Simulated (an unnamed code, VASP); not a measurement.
# C in two plane-wave programs

Wanted: the spread between two codes on one cell, functional and k mesh.

Method: plane waves, with VASP 6.6.1 beside it; relaxation of cell and atoms at LDA, in the unnamed code.

### Step 1. Starting point

It takes space group P6_3/mmc (No. 194, hexagonal). The conventional cell has a = 2.490 Å, b = 2.490 Å, c = 4.144 Å, α = 90.00°, β = 90.00°, γ = 120.00°. Nearest to C lie 4 C at 1.53 to 1.55 Å.

As a file:

```cif
data_structure
_symmetry_space_group_name_H-M 'P6_3/mmc'
_symmetry_Int_Tables_number 194
_cell_length_a 2.4900
_cell_length_b 2.4900
_cell_length_c 4.1440
_cell_angle_alpha 90.000
_cell_angle_beta 90.000
_cell_angle_gamma 120.000
_cell_volume 22.25
loop_
_atom_site_label
_atom_site_type_symbol
_atom_site_symmetry_multiplicity
_atom_site_Wyckoff_symbol
_atom_site_fract_x
_atom_site_fract_y
_atom_site_fract_z
_atom_site_occupancy
C1 C 4 f 0.33333 0.66667 0.56300 1
```

### Step 2. VASP: relaxation of cell and atoms, LDA

The relaxed volume is the usual yardstick between codes: its relative difference is about their pressure difference at one cell divided by the bulk modulus.

Lines of VASP's logs that name or quote its potential files are left out.

INCAR reads:

```
SYSTEM = C
PREC = Accurate
ENCUT = 520
EDIFF = 1E-07
NELM = 120
ISMEAR = 0
SIGMA = 0.02
LREAL = .FALSE.
ALGO = Normal
GGA = CA
NBANDS = 14
LASPH = .TRUE.
LORBIT = 11
LWAVE = .FALSE.
LCHARG = .FALSE.
KPAR = 4
IBRION = 2
NSW = 60
ISIF = 3
EDIFFG = -0.01
POTIM = 0.4
```

POSCAR reads:

```
C
1.0
    2.4899985900      0.0000000000      0.0000000000
   -1.2449993000      2.1564020300      0.0000000000
    0.0000000000      0.0000000000      4.1440000000
C
4
Direct
    0.3333333330      0.6666666670      0.5630000000
    0.6666666670      0.3333333330      0.0630000000
    0.3333333330      0.6666666670      0.9370000000
    0.6666666670      0.3333333330      0.4370000000
```

KPOINTS reads:

```
Automatic mesh
0
Gamma
11 11 6
0 0 0
```

The projector-augmented-wave data sets are C (LDA family, release 64).

Launch:

```bash
> mpirun -np 4 vasp_std
```

Numbers of over 12 decimals in the logs are rounded to 6 here.

Log:

```text
[banner, memory and clock lines left out]
running    4 mpi-ranks, on    1 nodes
 distrk:  each k-point on    1 cores,    4 groups
 distr:  one band on    1 cores,    1 groups

 POSCAR found type information on POSCAR C
 POSCAR found :  1 types and       4 ions
 LDA part: xc-table for (Slater(with rela. corr.)+CA(PZ))
 , standard interpolation
 POSCAR, INCAR and KPOINTS ok, starting setup
 FFT: planning ... GRIDC
 FFT: planning ... GRID_SOFT
 FFT: planning ... GRID
 WAVECAR not read
 entering main loop
       N       E                     dE             d eps       ncg     rms          rms(c)
DAV:   1     0.195711803740E+02    0.19571E+02   -0.86474E+03  1792   0.112E+03
DAV:   2    -0.400211979267E+02   -0.59592E+02   -0.55030E+02  2514   0.197E+02
DAV:   3    -0.420780775947E+02   -0.20569E+01   -0.20420E+01  2338   0.327E+01
DAV:   4    -0.420907947979E+02   -0.12717E-01   -0.12714E-01  2092   0.304E+00
DAV:   5    -0.420909309310E+02   -0.13613E-03   -0.13613E-03  2314   0.282E-01    0.825E+00
DAV:   6    -0.408306722506E+02    0.12603E+01   -0.83478E-01  1888   0.633E+00    0.479E+00
DAV:   7    -0.403912662891E+02    0.43941E+00   -0.94552E-01  2098   0.687E+00    0.104E+00
DAV:   8    -0.403902670499E+02    0.99924E-03   -0.17134E-02  2236   0.102E+00    0.477E-02
DAV:   9    -0.403902373307E+02    0.29719E-04   -0.14524E-04  2086   0.101E-01    0.267E-02
DAV:  10    -0.403902412964E+02   -0.39657E-05   -0.50148E-06  2368   0.190E-02    0.294E-03
DAV:  11    -0.403902412601E+02    0.36258E-07   -0.40604E-08  1532   0.188E-03
   1 F= -.40390241E+02 E0= -.40390241E+02  d E =-.403902E+02
[...]
2 F= -.40390074E+02 E0= -.40390074E+02  d E =0.167749E-03
[...]
3 F= -.40390829E+02 E0= -.40390829E+02  d E =-.588232E-03
[...]
4 F= -.40390819E+02 E0= -.40390819E+02  d E =0.107363E-04
 trial-energy change:    0.000011  1 .order    0.000011   -0.000107    0.000130
 step:   0.4051(harm=  0.4051)  dis= 0.00035  next Energy=   -40.390854 (dE=-0.243E-04)
 bond charge predicted
       N       E                     dE             d eps       ncg     rms          rms(c)
DAV:   1    -0.403908562049E+02   -0.37408E-04   -0.16673E-03  1834   0.339E-01    0.127E-02
DAV:   2    -0.403908551748E+02    0.10301E-05   -0.18381E-05  2320   0.343E-02    0.781E-03
DAV:   3    -0.403908539524E+02    0.12224E-05   -0.25362E-06  1978   0.117E-02    0.138E-03
DAV:   4    -0.403908539462E+02    0.61739E-08   -0.60350E-08  1352   0.208E-03
   5 F= -.40390854E+02 E0= -.40390854E+02  d E =-.244545E-04
 curvature:  -0.21 expect dE=-0.186E-07 dE for cont linesearch -0.724E-09
 trial: gam=-0.00389 g(F)=  0.805E-09 g(S)=  0.867E-07 ort = 0.655E-06 (trialstep = 0.796E+00)
 search vector abs. value=  0.845E-07
 reached required accuracy - stopping structural energy minimisation
```

Parts of OUTCAR (step 2):

```text
ion  position               nearest neighbor table
   1  0.333  0.667  0.563-   4 1.53   4 1.53   4 1.53   3 1.55
   2  0.667  0.333  0.063-   3 1.53   3 1.53   3 1.53   4 1.55
   3  0.333  0.667  0.937-   2 1.53   2 1.53   2 1.53   1 1.55
   4  0.667  0.333  0.437-   1 1.53   1 1.53   1 1.53   2 1.55

  LATTYP: Found a hexagonal cell.
 ALAT       =     2.4899985900
 C/A-ratio  =     1.6642579705

 Subroutine GETGRP returns: Found 24 space group operations
 (whereof 12 operations were pure point group operations)

The static configuration has the point symmetry D_3d.
 The point group associated with its full space group is D_6h.

 Found     64 irreducible k-points:

   k-points           NKPTS =     64   k-points in BZ     NKDIM =     64   number of bands    NBANDS=     14

   dimension x,y,z NGX =    20 NGY =   20 NGZ =   32
   dimension x,y,z NGXF=    40 NGYF=   40 NGZF=   64

   ENCUT  =  520.0 eV  38.22 Ry    6.18 a.u.   4.63  4.63  7.71*2*pi/ulx,y,z

   NELECT =      16.0000    total number of electrons

 k-points in reciprocal lattice and weights: Automatic mesh
   0.00000000  0.00000000  0.00000000       0.001
   0.09090909 -0.00000000  0.00000000       0.008
   0.18181818  0.00000000  0.00000000       0.008
   0.27272727  0.00000000  0.00000000       0.008
   0.36363636  0.00000000  0.00000000       0.008
   0.45454545  0.00000000  0.00000000       0.008
   0.09090909  0.09090909  0.00000000       0.008
   0.18181818  0.09090909  0.00000000       0.017
   0.27272727  0.09090909  0.00000000       0.017
[...]
0.27272727  0.27272727  0.50000000       0.008
   0.36363636  0.27272727  0.50000000       0.008

 average (electrostatic) potential at core
       1 -49.1627       2 -49.1627       3 -49.1627       4 -49.1627

 E-fermi :  10.5073

 k-point     1 :       0.0000    0.0000    0.0000
  band No.  band energies     occupation
    ...
      4       7.2323      2.00000
      5       7.2323      2.00000
      6       9.8542      2.00000
      7      10.3721      2.00000
      8      10.3721      2.00000
      9      15.3344      0.00000
     10      15.3344      0.00000
     11      15.7138      0.00000
     12      18.9641      0.00000
     13      19.9753      0.00000
    ...

 k-point     2 :       0.0909   -0.0000    0.0000
  band No.  band energies     occupation
    ...
      4       6.2285      2.00000
      5       6.8044      2.00000
      6       9.5206      2.00000
      7       9.5480      2.00000
      8       9.9936      2.00000
      9      15.4543      0.00000
     10      15.8852      0.00000
     11      16.0794      0.00000
     12      19.5692      0.00000
     13      20.1602      0.00000
    ...

 k-point     3 :       0.1818    0.0000    0.0000
  band No.  band energies     occupation
    ...
      4       3.9321      2.00000
      5       5.8707      2.00000
      6       7.5783      2.00000
      7       8.7037      2.00000
      8       9.1447      2.00000
      9      15.4551      0.00000
     10      16.7878      0.00000
     11      17.0488      0.00000
     12      20.5516      0.00000
     13      20.7448      0.00000
    ...

  Total       -0.0011241     -0.0011241      0.0025423      0.0000000      0.0000000      0.0000000
  in kB       -0.0812591     -0.0812591      0.1837752      0.0000000      0.0000000      0.0000000
  external PRESSURE =       0.0070856 kB  Pullay stress =       0.0000000 kB

  energy-cutoff  :      520.00
  volume of cell :       22.16
      direct lattice vectors                 reciprocal lattice vectors
     2.486130810  0.000000000 -0.000000000     0.402231450  0.232228437  0.000000000
    -1.243065410  2.153052434  0.000000000    -0.000000000  0.464456873 -0.000000000
    -0.000000000  0.000000000  4.140685262     0.000000000 -0.000000000  0.241505919

 POSITION                                       TOTAL-FORCE (eV/Angst)
 -----------------------------------------------------------------------------------
     -0.00000      1.43537      2.33051        -0.000000     -0.000000      0.000072
      1.24307      0.71768      0.26017         0.000000      0.000000      0.000072
     -0.00000      1.43537      3.88052        -0.000000     -0.000000     -0.000072
      1.24307      0.71768      1.81017         0.000000      0.000000     -0.000072
 -----------------------------------------------------------------------------------
    total drift:                                0.000000     -0.000000      0.000000

  FREE ENERGIE OF THE ION-ELECTRON SYSTEM (eV)
  ---------------------------------------------------
  free  energy   TOTEN  =       -40.3908539462 eV

  energy  without entropy=      -40.3908539462  energy(sigma->0) =      -40.39085395

 reached required accuracy - stopping structural energy minimisation

 total charge
# of ion       s       p       d       tot
------------------------------------------
    1        0.825   1.776   0.000   2.601
    2        0.825   1.776   0.000   2.601
    3        0.825   1.776   0.000   2.601
    4        0.825   1.776   0.000   2.601
--------------------------------------------------
tot          3.298   7.105   0.000  10.403

[... 3 further parts left out ...]
```

CONTCAR:

```
C
   1.00000000000000
     2.4861308099602817    0.0000000000089646   -0.0000000000000000
    -1.2430654099646108    2.1530524342450326    0.0000000000000000
    -0.0000000000000000    0.0000000000000000    4.1406852620256620
  C
     4
Direct
     0.3333333329999988    0.6666666670000012    0.5628320629183625
     0.6666666670000012    0.3333333329999988    0.0628320629183625
     0.3333333329999988    0.6666666670000012    0.9371679370816375
     0.6666666670000012    0.3333333329999988    0.4371679370816375
```

### Step 3. The unnamed code: relaxation of cell and atoms, LDA

The unnamed code runs on its default PAW (the set named soft_2) files.

The same cell, functional (in two slightly different forms), mesh and smearing now go to the unnamed code, which takes its cutoff from its data sets.

input.yaml reads:

```yaml
crystal:
  lattice:
    - [2.48999859, 0.0, 0.0]
    - [-1.2449993, 2.15640203, 0.0]
    - [0.0, 0.0, 4.144]
  atoms:
    - { symbol: C, position: [0.333333333, 0.666666667, 0.563] }
    - { symbol: C, position: [0.666666667, 0.333333333, 0.063] }
    - { symbol: C, position: [0.333333333, 0.666666667, 0.937] }
    - { symbol: C, position: [0.666666667, 0.333333333, 0.437] }
hamiltonian:
  xc: lda
  pseudopotentials: { kind: paw }
kpoints:
  mp_grid: { grid: [11, 11, 6] }
scf:
  occupations: { method: gaussian, width: 0.02 }
relax:
  f_tol: 0.01
  max_steps: 60
  cell: { stress_tol: 0.05 }
output:
  forces: true
  stress: true
  write_density: true
  write_potential: true
  elf: true
  volumetric_format: npy
```

Launch:

```bash
> dft run input.yaml --threads 4 --pin off --max-ram 9216MiB --backend cpu --events-out ev --progress --plain --runs-dir out
```

Log:

```text
Engine: dft, aarch64-unknown-linux-gnu
Pseudopotentials: kind: paw
Pseudopotential: C, paw, valence charge 4, recommended cutoff 420 eV (normal), C.paw
Functional definition: SPW92
  exchange = slater_x
  correlation = pw_c
Crystal: 4 atoms, lattice volume = 22.251 Å³
Basis set: ecut = 420 eV, 403 PW (Γ)
Bands: 12, of which v1, the nominal top of the filled ones, is band 8 counted from 1 (7 counted from 0)
Symmetry: 24 space group operations
Space group: P63/mmc (ITA 194), of the structure as read, at distance tolerance 2.8e-5 Å
k-points: 64 of 726
Non-local potential: C, projectors of the file, l = 0: 2, l = 1: 2, l = 2: 1
PAW form: soft (Blöchl's): semilocal exchange-correlation on the pseudo side does not see the compensation charge
PAW frozen core: C, regenerated for the run's functional, and the local potential with it (the file was generated under x = pbe(κ = 0.804, μ = 0.219515), c = pbe(β = 0.066725))
PAW one-centre angular grid: C, 110 points (default); XC on 64 Gauss nodes
Initial density: superposition of atomic densities (neutral atoms: chi_scale 0, normalization atom), corrected by the library's trained network
Initial wavefunctions: pseudopotential atomic-orbital guess
Functional: x = slater, c = lda
SCF iter   1: F=—  HF=-971.871653 eV  |F-HF|=—  |Δ(HF+E_count)|=         —  Δρ=8.70e-3  dr2=7.86e-3  ethr=1.77e-3  ⟨swp⟩=5.8  Hψ=4317  notcnv=0
preconditioner: auto → none  [insulator: Δε(μ)=3.206 eV  Ē_g=17.028 eV  σ=0.020 eV  W_gap=1.00  n_scr=2 (ndim 8)  ℏωp=31.5 eV  f_vac=0.000  D(μ)=0.00/eV (n_scr^D=0)  ε∞_Penn≈4.4]
SCF iter   2: F=—  HF=-971.868842 eV  |F-HF|=—  |Δ(HF+E_count)|=   2.81e-3  Δρ=3.91e-3  dr2=1.37e-3  ethr=4.91e-5  ⟨swp⟩=2.2  Hψ=1539  notcnv=0
SCF iter   3: F=—  HF=-971.868331 eV  |F-HF|=—  |Δ(HF+E_count)|=   5.11e-4  Δρ=2.96e-4  dr2=6.01e-6  ethr=8.56e-6  ⟨swp⟩=2.0  Hψ=1157  notcnv=0
SCF iter   4: F=—  HF=-971.868327 eV  |F-HF|=—  |Δ(HF+E_count)|=   3.56e-6  Δρ=1.76e-5  dr2=2.89e-8  ethr=3.76e-8  ⟨swp⟩=2.1  Hψ=1105  notcnv=0
iter 5 did not close the SCF: its close was put off for the readings that it lacked (scf_convergence_deferred on its scf_iter line)
SCF iter   5: F=-971.868327 eV  HF=-971.868327 eV  |F-HF|=6.06e-11  |Δ(HF+E_count)|=   7.06e-9  Δρ=5.23e-6  dr2=1.35e-9  ethr=1.80e-10  ⟨swp⟩=2.3  Hψ=1251  notcnv=0
SCF iter   6: F=-971.868327 eV  HF=-971.868327 eV  |F-HF|=3.75e-12  |Δ(HF+E_count)|=  8.04e-11  Δρ=3.58e-7  dr2=9.73e-12  ethr=8.47e-12  ⟨swp⟩=5.0  Hψ=3541  notcnv=0
SCF 1 converged in 6 iterations: F = -971.868327 eV  dr2 = 9.73e-12
  greatest PAW one-centre occupation: 0.640 electrons in one spin orbital (limit 2), on the C atom at site 3 (counted from 0), in its partial waves of l = 0
relax step   1: F+E_penalty+E_count = -971.86832709 eV  Δ(F+E_penalty+E_count) = +0.000e0 eV  max|allowed force component| = 6.101e-2 eV/Å  Δτ_max = 0.0000 Å  P = -3.375 GPa  Ω = 22.251 Å³  (6 SCF iters, accepted)
[... from here on, the SCF cycles and remarks between the steps are left out ...]
relax step   2: F+E_penalty+E_count = -971.87065847 eV  Δ(F+E_penalty+E_count) = -2.331e-3 eV  max|allowed force component| = 3.742e-2 eV/Å  Δτ_max = 0.0002 Å  P = -1.278 GPa  Ω = 22.153 Å³  energy of the carried Pulay correction = +8.257e-4 eV  (3 SCF iters, dr2 threshold 4.00e-7 eV, accepted)
relax step   3: F+E_penalty+E_count = -971.87144329 eV  Δ(F+E_penalty+E_count) = -7.848e-4 eV  max|allowed force component| = 8.338e-3 eV/Å  Δτ_max = 0.0003 Å  P = +0.030 GPa  Ω = 22.093 Å³  energy of the carried Pulay correction = +1.333e-3 eV  (3 SCF iters, dr2 threshold 4.00e-7 eV, accepted)
relax step   4: F+E_penalty+E_count = -971.87143279 eV  Δ(F+E_penalty+E_count) = +1.050e-5 eV  max|allowed force component| = 1.717e-5 eV/Å  Δτ_max = 0.0001 Å  P = -0.001 GPa  Ω = 22.094 Å³  energy of the carried Pulay correction = +1.320e-3 eV  (3 SCF iters, dr2 threshold 2.59e-8 eV, accepted)
relax step   5: F+E_penalty+E_count = -971.87017014 eV  Δ(F+E_penalty+E_count) = +1.263e-3 eV  max|allowed force component| = 9.764e-7 eV/Å  Δτ_max = 0.0000 Å  P = -0.092 GPa  Ω = 22.094 Å³  stress off target by 1.24e-1 GPa  SCF on the basis re-selected at this cell (its energy is not comparable with the rows above)  (4 SCF iters)
relax step   6: F+E_penalty+E_count = -971.87017894 eV  Δ(F+E_penalty+E_count) = -8.795e-6 eV  max|allowed force component| = 4.838e-3 eV/Å  Δτ_max = 0.0001 Å  P = -0.059 GPa  Ω = 22.092 Å³  energy of the carried Pulay correction = +1.213e-5 eV  (3 SCF iters, dr2 threshold 3.82e-8 eV, rejected (line search))
relax step   7: F+E_penalty+E_count = -971.87020753 eV  Δ(F+E_penalty+E_count) = -3.739e-5 eV  max|allowed force component| = 1.478e-4 eV/Å  Δτ_max = 0.0000 Å  P = +0.001 GPa  Ω = 22.090 Å³  energy of the carried Pulay correction = +3.585e-5 eV  (4 SCF iters, accepted)
relax step   8: F+E_penalty+E_count = -971.87017101 eV  Δ(F+E_penalty+E_count) = +3.653e-5 eV  max|allowed force component| = 1.196e-4 eV/Å  Δτ_max = 0.0000 Å  P = -0.001 GPa  Ω = 22.090 Å³  stress off target by 1.25e-3 GPa  SCF on the basis re-selected at this cell (its energy is not comparable with the rows above)  (2 SCF iters)
basis re-selected at this cell: Δ(F+E_penalty+E_count) = +3.653e-5 eV, ΔP = -0.002 GPa vs the last step (what re-selecting the basis moved, of the pressure what is left beyond the Pulay correction that the steps carried, after the strain that the cell walked since its last selection, with what the two solves' SCF thresholds leave and, on support functions, any second-order correction that the steps lacked; it is no m [...]
SCF converged after 2 iterations
Free energy (F): -971.870171 eV
Harris-Foulkes:  -971.870171 eV  (|F-HF|=2.76e-11)
Internal energy: -971.870171 eV  (E = F + TS)
E sigma→0 (E₀):  -971.870171 eV
Fermi energy:    15.464280 eV
--- Per-component energies (eV) ---
  E_band       = 71.589477
  E_kinetic    = 372.674336
  E_local      = -246.689203  (includes V_loc(G=0)·N_el)
  E_nonlocal   = 111.584813
  E_hartree    = 53.264783
  E_xc         = -194.388081
  E_vxc        = -242.018831  (∫ρ·V_xc dr)
  E_paw        = -367.357040  (= ΣΔE_a)
  E_vpaw       = -30.491262  (= ΣTr[D̂ρ^β])
  E_aug_tail   = 0.000041  (compensation charges beyond the density's cutoff)
  E_ewald      = -701.211150
  E_core_change = 0.251330  (= ΣΔE_core)
  E_smearing   = -0.000000  (= −TS)
  E_closure    = -0.000000  (closes the sum)
  Σ components = -971.870171   (vs F -971.870171, Δ=0.00e0)
--- Forces (eV/Å), atoms counted from 1 ---
  atom   1  C     -0.00000000    -0.00000000     0.00011962
  atom   2  C      0.00000000     0.00000000     0.00011962
  atom   3  C     -0.00000000    -0.00000000    -0.00011962
  atom   4  C      0.00000000     0.00000000    -0.00011962
  max |Σ_I F_I| component: 3.70e-17 eV/Å
--- Stress (GPa, compression-positive) ---
       -0.001247      -0.000000       0.000000
       -0.000000      -0.001247       0.000000
        0.000000       0.000000      -0.000802
  P = ⅓ Tr σ = -0.0011 GPa (-0.011 kbar)
--- Band table (eV; the first three rows and the last of 64) ---
  k-point 0: bands = [... 4 lower, 10.6965, 13.3290, 13.8513, 13.8513, 18.8238, 18.8238, 19.1984, 22.4661]
  k-point 1: bands = [... 4 lower, 10.8466, 12.1145, 13.5198, 13.5198, 19.1856, 19.1856, 19.8814, 22.4011]
  k-point 2: bands = [... 4 lower, 11.2826, 11.2826, 12.7694, 12.7694, 20.0570, 20.0570, 20.9544, 22.1787]
  k-point 63: bands = [... 4 lower, 4.3918, 4.3918, 9.3987, 9.3987, 21.3439, 21.3439, 23.0113, 23.0113]
--- Relaxed structure (6 steps of the walk, 5 accepted, 2 SCFs on fresh bases) ---
  F+E_penalty+E_count = -971.87017101 eV   max|allowed force component| = 1.196e-4 eV/Å   (the final SCF, on the basis selected at the relaxed cell)
  cell:  # Å, volume = 22.0897 Å³
    - [2.483262, 2.878941563638302e-9, 0.0]
    - [-1.241631, 2.150568, 0.0]
    - [0.0, 0.0, 4.136317]
  atoms:
    - { symbol: C, position: [0.333333, 0.666667, 0.562833] }
    - { symbol: C, position: [0.666667, 0.333333, 0.062833] }
    - { symbol: C, position: [0.333333, 0.666667, 0.937167] }
    - { symbol: C, position: [0.666667, 0.333333, 0.437167] }
```

Run time: 2.3 s. Hardware: 4 threads of Arm Neoverse V1, shared host; peak memory 0.32 GiB.

### Step 4. Side by side

Known differences besides the potentials themselves: the two LDA forms differ slightly; both relaxations stop at a tolerance, which leaves soft axes loose, and VASP keeps its plane-wave basis; the cutoff is 420 eV in the unnamed code and 520 eV in VASP; VASP's log shows a relativistic correction to its local exchange, the unnamed code's none; the unnamed code adds a Pulay correction to the stress that steers its cell, VASP none. Total energies have different zeros and are not compared.

The two programs side by side:

```csv
quantity,unnamed code,VASP,difference
volume (Å³),22.09,22.16,-0.34 %
"edge a after relaxation, in the typed setting (Å)",2.483,2.486,-0.11 %
"edge c after relaxation, in the typed setting (Å)",4.136,4.141,-0.11 %
```

The walks stopped with 0.00 GPa left in the unnamed code and 0.00 GPa in VASP; each walk ends within a tolerance, so the volume difference is uncertain by about these residues over the bulk modulus, most in soft cells.

### Step 5. Summary of results

```json
{"difference in volume (relaxation of cell and atoms, LDA)": "-0.34 %"}
```

What this shows: The difference in volume is -0.34 % (relaxation of cell and atoms, LDA), within the 1.2 % picked in this series as the mark of a large difference, as far as the stopping tolerances let one tell. How closely two codes agree says nothing of how well the functional describes the real material.

[Lines on the potential files, build, host, timing and source positions are cut from VASP's logs without a mark.]

[Logs are printed without paths, hosts, clocks, repeated set-up lines and the standing remarks that a program may print on its own settings, such as how far it seeks lower states.]

[Hosts, paths, dates, database ids (printed as entryN), source tags and the programs' standing remarks are cut or masked in the printed files.]
